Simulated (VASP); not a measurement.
# BaMn2Bi2: cell size against the level of theory, part 2 of 2

Aim: relax BaMn2Bi2 at several levels and hold each cell against experiment. The start is a computed cell from the Materials Project.

VASP 6.6.1, plane waves and PAW; the level of theory is named at each step.

Still holding for the runs below: The magnetic order is the lowest of the few collinear ones that converged above; longer or canted patterns were not tried.

So far. Step 7 (The orders side by side): The session goes on in the lowest magnetic state found: antiferromagnetic. The next one lies 40.1 meV an atom higher. Step 8 (Relaxation with LDA): It ends with a largest force of 0.009 eV/Å and a pressure of -0.01 GPa. The conventional cell has a = 4.312 and c = 13.915 Å. The largest moment is 3.32 μB.

## 9. Relaxation with PBEsol

This step: PBEsol, spin-polarised from an antiferromagnetic start; plane waves and PAW (Ba_sv, Mn_pv, Bi_d) (VASP 6.6.1).

PBEsol restores the gradient expansion of exchange and is tuned for the cells of solids.

INCAR

```
SYSTEM = BaMn2Bi2
PREC = Accurate
ENCUT = 520
EDIFF = 1E-06
NELM = 100
ISMEAR = -1
SIGMA = 0.05
LREAL = .FALSE.
ALGO = Normal
GGA = PS
NBANDS = 43
ISPIN = 2
MAGMOM = 0 3.68 -3.68 0 0
LASPH = .TRUE.
LMAXMIX = 4
LORBIT = 11
LWAVE = .FALSE.
LCHARG = .FALSE.
KPAR = 8
IBRION = 2
NSW = 60
ISIF = 3
EDIFFG = -0.01
```

POSCAR

```
BaMn2Bi2
1.0
   -4.4925705484      0.0000000000      0.0000000000
    0.0000000000      4.4925705484      0.0000000000
    2.2462852742     -2.2462852742     -7.2781801451
Ba Mn Bi
1 2 2
Direct
    0.0000000000      0.0000000000      0.0000000000
    0.2500000000      0.7500000000      0.5000000000
    0.7500000000      0.2500000000      0.5000000000
    0.6332120000      0.6332120000      0.2664240000
    0.3667880000      0.3667880000      0.7335760000
```

KPOINTS

```
Automatic mesh
0
Gamma
5 5 5
0 0 0
```

Potentials, in the order of the species: Ba_sv, Mn_pv and Bi_d (PBE family, release 64).

On the command line:

```bash
$ mpirun -np 8 vasp_std
```

Elapsed: 3.5 min, on 8 MPI ranks of Intel Xeon 6975P-C (Granite Rapids), shared host; peak memory 3.9 GiB.

The PAW data sets were made with PBE, which is usual practice but a small mismatch for other functionals.

Step by step:

```
step  energy less that of the first step (eV)  largest force (eV/Å)  pressure (GPa)  volume (Å³)
   1                                   0.0000                0.2404           -2.67       146.90
   2                                  -0.0847                0.0752            0.24       136.74
   3                                  -0.0853                0.0483            0.02       137.48
   4                                  -0.0852                0.0412           -0.06       137.67
   5                                  -0.0856                0.0294           -0.08       137.59
   6                                  -0.0861                0.0081           -0.09       137.37
   7                                  -0.0852                0.0837           -0.06       136.93
   8                                  -0.0862                0.0249           -0.02       137.27
   9                                  -0.0862                0.0187           -0.06       137.30
  10                                  -0.0862                0.0009            0.05       136.93
  11                                  -0.0862                0.0093            0.03       137.08
```

```
conventional cell, symmetrised  before   after  change
                         a (Å)   4.493   4.404  -2.0 %
                         b (Å)   4.493   4.404  -2.0 %
                         c (Å)  14.556  14.135  -2.9 %
              volume (Å³/atom)   29.38   27.42  -6.7 %
```

The relaxed structure:

```xyz
5
Lattice="-4.4041 0.0000 0.0000 0.0000 4.4041 0.0000 2.2020 -2.2020 -7.0675" Properties=species:S:1:pos:R:3 pbc="T T T"
Ba    0.0000    0.0000    0.0000
Mn    0.0000    2.2020   -3.5338
Mn   -2.2020    0.0000   -3.5338
Bi   -2.2020    2.2020   -1.8834
Bi    0.0000    0.0000   -5.1842
```

This step gave:

```
free energy (TOTEN)            : -30.86 eV
energy at zero smearing        : -30.86 eV
Fermi energy                   : 5.989 eV
pressure                       : 0.03244 GPa
metallic                       : no
least direct gap at k          : 0, 0, 0
gap on the k-mesh              : 0.03330 eV
least direct gap on the k-mesh : 0.2165 eV
```

Spin moment in the PAW sphere by atom:

```
atom  spin moment in the PAW sphere (μB)
 Ba1                                0.00
 Mn2                                3.70
 Mn3                               -3.70
 Bi4                                0.00
 Bi5                                0.00
```

It ends at 27.42 Å³/atom, -6.7 % from the start, with 0.03 GPa left. The conventional cell has a = 4.404 and c = 14.135 Å. The largest moment is 3.70 μB.

## 10. Relaxation with PBE

This step: PBE, spin-polarised from an antiferromagnetic start; plane waves and PAW (Ba_sv, Mn_pv, Bi_d) (VASP 6.6.1).

PBE, the usual starting point, adds the gradient of the density.

Changes to INCAR since step 9:

```diff
@@ -9,3 +9,3 @@
 ALGO = Normal
-GGA = PS
+GGA = PE
 NBANDS = 43
```

POSCAR is that of step 9.

KPOINTS is that of step 9.

On the command line:

```bash
$ mpirun -np 8 vasp_std
```

It took 2.3 min on 8 MPI ranks; peak memory 3.9 GiB; 18 min of CPU time.

Step by step:

```
step  energy less that of the first step (eV)  largest force (eV/Å)  pressure (GPa)  volume (Å³)
   1                                   0.0000                0.0589           -0.11       146.90
   2                                  -0.0004                0.0300            0.04       146.47
   3                                  -0.0004                0.0163            0.10       146.27
   4                                  -0.0004                0.0246            0.08       146.37
   5                                  -0.0006                0.0099            0.06       146.52
   6                                  -0.0007                0.0103            0.03       146.74
   7                                  -0.0007                0.0080            0.03       146.72
```

```
conventional cell, symmetrised  before   after  change
                         a (Å)   4.493   4.497  +0.1 %
                         b (Å)   4.493   4.497  +0.1 %
                         c (Å)  14.556  14.512  -0.3 %
              volume (Å³/atom)   29.38   29.34  -0.1 %
```

The relaxed structure:

```cif
data_structure
_symmetry_space_group_name_H-M 'P 1'
_symmetry_Int_Tables_number 1
_cell_length_a 4.4967
_cell_length_b 4.4967
_cell_length_c 7.9222
_cell_angle_alpha 106.487
_cell_angle_beta 106.487
_cell_angle_gamma 90.000
_cell_volume 146.72
loop_
_atom_site_label
_atom_site_type_symbol
_atom_site_fract_x
_atom_site_fract_y
_atom_site_fract_z
_atom_site_occupancy
Ba1 Ba 0.00000 0.00000 0.00000 1
Mn2 Mn 0.25000 0.75000 0.50000 1
Mn3 Mn 0.75000 0.25000 0.50000 1
Bi4 Bi 0.63385 0.63385 0.26769 1
Bi5 Bi 0.36615 0.36615 0.73231 1
```

It ends at 29.34 Å³/atom, -0.1 % from the start, with 0.03 GPa left. The conventional cell has a = 4.497 and c = 14.512 Å. The largest moment is 3.84 μB.

## 11. Relaxation with r2SCAN

This step: r2SCAN, spin-polarised from an antiferromagnetic start; plane waves and PAW (Ba_sv, Mn_pv, Bi_d) (VASP 6.6.1).

r2SCAN adds the kinetic-energy density, costs more than a GGA and is run with LASPH.

Changes to INCAR since step 10:

```diff
@@ -9,3 +9,4 @@
 ALGO = Normal
-GGA = PE
+METAGGA = R2SCAN
+LASPH = .TRUE.
 NBANDS = 43
@@ -13,3 +14,2 @@
 MAGMOM = 0 3.68 -3.68 0 0
-LASPH = .TRUE.
 LMAXMIX = 4
```

POSCAR is that of step 10.

KPOINTS is that of step 10.

On the command line:

```bash
$ mpirun -np 8 vasp_std
```

It took 6.4 min on 8 MPI ranks; peak memory 4 GiB; 51 min of CPU time.

The steps of the relaxation:

```
step  energy less that of the first step (eV)  largest force (eV/Å)  pressure (GPa)  volume (Å³)
   1                                   0.0000                0.0823            1.10       146.90
   2                                  -0.0113                0.0525           -0.20       151.24
   3                                  -0.0119                0.0284            0.03       150.43
   4                                  -0.0119                0.0319            0.01       150.52
   5                                  -0.0119                0.0339           -0.01       150.60
   6                                  -0.0120                0.0246           -0.02       150.65
   7                                  -0.0122                0.0028           -0.02       150.78
```

```
conventional cell, symmetrised  before   after  change
                         a (Å)   4.493   4.525  +0.7 %
                         b (Å)   4.493   4.525  +0.7 %
                         c (Å)  14.556  14.728  +1.2 %
              volume (Å³/atom)   29.38   30.16  +2.6 %
```

Final coordinates:

```xyz
5
Lattice="-4.5251 0.0000 0.0000 0.0000 4.5251 0.0000 2.2625 -2.2625 -7.3638" Properties=species:S:1:pos:R:3 pbc="T T T"
Ba    0.0000    0.0000    0.0000
Mn    0.0000    2.2625   -3.6819
Mn   -2.2625    0.0000   -3.6819
Bi   -2.2625    2.2625   -1.9638
Bi    0.0000    0.0000   -5.4000
```

It ends at 30.16 Å³/atom, +2.6 % from the start, with -0.02 GPa left. The conventional cell has a = 4.525 and c = 14.728 Å. The largest moment is 4.21 μB.

## 12. Relaxation with PBE + D3(BJ)

This step: PBE with D3(BJ), spin-polarised from an antiferromagnetic start; plane waves and PAW (Ba_sv, Mn_pv, Bi_d) (VASP 6.6.1).

A dispersion term adds the long-range attraction that semilocal functionals lack. D3 with Becke-Johnson damping keeps a finite attraction at short range.

Changes to INCAR since step 11:

```diff
@@ -9,4 +9,4 @@
 ALGO = Normal
-METAGGA = R2SCAN
-LASPH = .TRUE.
+GGA = PE
+IVDW = 12
 NBANDS = 43
@@ -14,2 +14,3 @@
 MAGMOM = 0 3.68 -3.68 0 0
+LASPH = .TRUE.
 LMAXMIX = 4
```

POSCAR is that of step 11.

KPOINTS is that of step 11.

On the command line:

```bash
$ mpirun -np 8 vasp_std
```

Elapsed: 3 min, on 8 MPI ranks; peak memory 4 GiB.

It ends at 27.56 Å³/atom, -6.2 % from the start, with 0.02 GPa left. The conventional cell has a = 4.398 and c = 14.243 Å. The largest moment is 3.74 μB. Against plain PBE, the dispersion term moves a by -2.2 % and c by -1.9 %.

## 13. Relaxation with r2SCAN + rVV10

This step: r2SCAN with rVV10, spin-polarised from an antiferromagnetic start; plane waves and PAW (Ba_sv, Mn_pv, Bi_d) (VASP 6.6.1).

LUSE_VDW switches on a nonlocal correlation term for dispersion.

Changes to INCAR since step 12:

```diff
@@ -9,4 +9,8 @@
 ALGO = Normal
-GGA = PE
-IVDW = 12
+METAGGA = R2SCAN
+LUSE_VDW = .TRUE.
+IVDW_NL = 2
+BPARAM = 11.95
+CPARAM = 0.0093
+LASPH = .TRUE.
 NBANDS = 43
@@ -14,3 +18,2 @@
 MAGMOM = 0 3.68 -3.68 0 0
-LASPH = .TRUE.
 LMAXMIX = 4
```

POSCAR is that of step 12.

KPOINTS is that of step 12.

On the command line:

```bash
$ mpirun -np 8 vasp_std
```

Run time: 14 min. Hardware: 8 MPI ranks; peak memory 6.2 GiB; 1.8 h of CPU time.

It ends at 29.57 Å³/atom, +0.6 % from the start, with -0.01 GPa left. The conventional cell has a = 4.497 and c = 14.618 Å. The largest moment is 4.19 μB. Against plain r2SCAN, the dispersion term moves a by -0.6 % and c by -0.7 %.

## 14. Relaxation with revPBE + D3(BJ)

This step: revPBE with D3(BJ), spin-polarised from an antiferromagnetic start; plane waves and PAW (Ba_sv, Mn_pv, Bi_d) (VASP 6.6.1).

revPBE by itself binds more weakly than PBE and expands cells; dispersion terms fitted to it are the larger for that.

Changes to INCAR since step 13:

```diff
@@ -9,8 +9,4 @@
 ALGO = Normal
-METAGGA = R2SCAN
-LUSE_VDW = .TRUE.
-IVDW_NL = 2
-BPARAM = 11.95
-CPARAM = 0.0093
-LASPH = .TRUE.
+GGA = RE
+IVDW = 12
 NBANDS = 43
@@ -18,2 +14,3 @@
 MAGMOM = 0 3.68 -3.68 0 0
+LASPH = .TRUE.
 LMAXMIX = 4
```

POSCAR is that of step 13.

KPOINTS is that of step 13.

On the command line:

```bash
$ mpirun -np 8 vasp_std
```

Run time: 2.1 min. Hardware: 8 MPI ranks; peak memory 3.9 GiB; 17 min of CPU time.

It ends at 27.14 Å³/atom, -7.6 % from the start, with 0.00 GPa left. The conventional cell has a = 4.365 and c = 14.245 Å. The largest moment is 3.77 μB.

## 15. Relaxation with AM05

This step: AM05, spin-polarised from an antiferromagnetic start; plane waves and PAW (Ba_sv, Mn_pv, Bi_d) (VASP 6.6.1).

AM05 is built from the electron gas and the surface model, and does well on lattice constants.

Changes to INCAR since step 14:

```diff
@@ -9,4 +9,3 @@
 ALGO = Normal
-GGA = RE
-IVDW = 12
+GGA = AM
 NBANDS = 43
```

POSCAR is that of step 14.

KPOINTS is that of step 14.

On the command line:

```bash
$ mpirun -np 8 vasp_std
```

It took 2.8 min on 8 MPI ranks; peak memory 3.8 GiB; 22 min of CPU time.

Spin moment in the PAW sphere by atom:

```
atom  spin moment in the PAW sphere (μB)
 Ba1                                0.00
 Mn2                                3.70
 Mn3                               -3.70
 Bi4                                0.00
 Bi5                                0.00
```

It ends at 27.67 Å³/atom, -5.8 % from the start, with -0.04 GPa left. The conventional cell has a = 4.427 and c = 14.122 Å. The largest moment is 3.70 μB.

## 16. The cells as a table

This step: relaxed cells at several levels; plane waves and PAW (VASP 6.6.1).

No new run; the numbers come from the runs before.

Lengths are those of the conventional cell; cost is the wall time of each run, as given at its step, times its ranks, without the set-up around it. Results by level, by row:

```
          level  volume (Å³/atom)  change from the start (%)  a (Å)  c (Å)  largest site moment (μB)  cost (core minutes)
            LDA             25.88                      -11.9  4.312  13.91                      3.32                 23.2
         PBEsol             27.42                       -6.7  4.404  14.13                     3.701                 28.3
            PBE             29.34                       -0.1  4.497  14.51                     3.842                 18.3
         r2SCAN             30.16                        2.6  4.525  14.73                     4.209                 51.5
   PBE + D3(BJ)             27.56                       -6.2  4.398  14.24                     3.743                 24.1
 r2SCAN + rVV10             29.57                        0.6  4.497  14.62                      4.19                  108
revPBE + D3(BJ)             27.14                       -7.6  4.365  14.24                     3.765                 16.9
           AM05             27.67                       -5.8  4.427  14.12                     3.704                 22.1
```

## 17. Summary of results

```json
{
  "volume, LDA": "25.88 Å³/atom",
  "volume, PBEsol": "27.42 Å³/atom",
  "volume, PBE": "29.34 Å³/atom",
  "volume, r2SCAN": "30.16 Å³/atom",
  "volume, PBE + D3(BJ)": "27.56 Å³/atom",
  "volume, r2SCAN + rVV10": "29.57 Å³/atom",
  "volume, revPBE + D3(BJ)": "27.14 Å³/atom",
  "volume, AM05": "27.67 Å³/atom"
}
```

In words: For BaMn2Bi2 the levels give volumes between 25.88 Å³/atom (LDA) and 30.16 Å³/atom (r2SCAN), a spread of 16.5 %, while the cost of the finished runs spans a factor of 6.4. Within 1 % of experiment on every length: r2SCAN and r2SCAN + rVV10. The nearest, r2SCAN + rVV10, took 2.1 times the core time of r2SCAN and lowers the largest miss from 0.78 to 0.47 %. Thermal and zero-point expansion, often some tenths of a per cent in length, bear on this order: with the measured lengths lowered by an assumed 0.4 % the nearest is still r2SCAN + rVV10. The costs hold the number of ionic steps as well as the price of the functional. The closing table has room for seven levels; AM05 stands in the table of levels alone. Adding D3(BJ) to PBE changes the volume by -6.1 % (a by -2.2 % and c by -1.9 %). Adding rVV10 to r2SCAN changes the volume by -2.0 % (a by -0.6 % and c by -0.7 %). Within 0.02 Å all end in space group I4/mmm; the runs can't lower the symmetry of the start. Only a few collinear orders were tried, on the cell as listed. Spin-orbit coupling is left out. The largest site moment differs between levels, from 3.32 μB (LDA) to 4.21 μB (r2SCAN); larger moments and larger volumes go together in magnets, so the two can't be judged apart. Each is a single relaxation on the plane waves of the start cell, so larger changes of volume carry a basis-set error that was not tested here.

Computed beside measured:

| quantity | measured | LDA | PBEsol | PBE | r2SCAN | PBE + D3(BJ) | r2SCAN + rVV10 | revPBE + D3(BJ) |
| --- | --- | --- | --- | --- | --- | --- | --- | --- |
| lattice constant a (Å) | 4.4902 | 4.312 (-4.0 %) | 4.404 (-1.9 %) | 4.497 (+0.1 %) | 4.525 (+0.8 %) | 4.398 (-2.0 %) | 4.497 (+0.2 %) | 4.365 (-2.8 %) |
| lattice constant c (Å) | 14.687 | 13.915 (-5.3 %) | 14.135 (-3.8 %) | 14.512 (-1.2 %) | 14.728 (+0.3 %) | 14.243 (-3.0 %) | 14.618 (-0.5 %) | 14.245 (-3.0 %) |

Measured values from arxiv:1310.7317 (2013).

How well it matches: For the lattice constant a, of the levels listed nearest comes PBE (+0.1 %) and farthest LDA (-4.0 %). For the lattice constant c, of the levels listed nearest comes r2SCAN (+0.3 %) and farthest LDA (-5.3 %). The order used has no net moment, like the sample's, but its pattern may differ, so the match is not graded. Zero-point motion and thermal expansion are not in the computed lattice constants.

[Lines on the potential files, build, host, timing and source positions are cut from VASP's logs without a mark.]

[Logs are printed without paths, hosts, clocks, repeated set-up lines and the standing remarks that a program may print on its own settings, such as how far it seeks lower states.]

[Hosts, paths, dates, database ids (printed as entryN), source tags and the programs' standing remarks are cut or masked in the printed files.]

[A measured line is paired with the nearest computed mode of its activity, which favours agreement.]

[In band tables of VASP the shares of atoms and orbitals are scaled to a sum of 1 inside the atoms' spheres.]
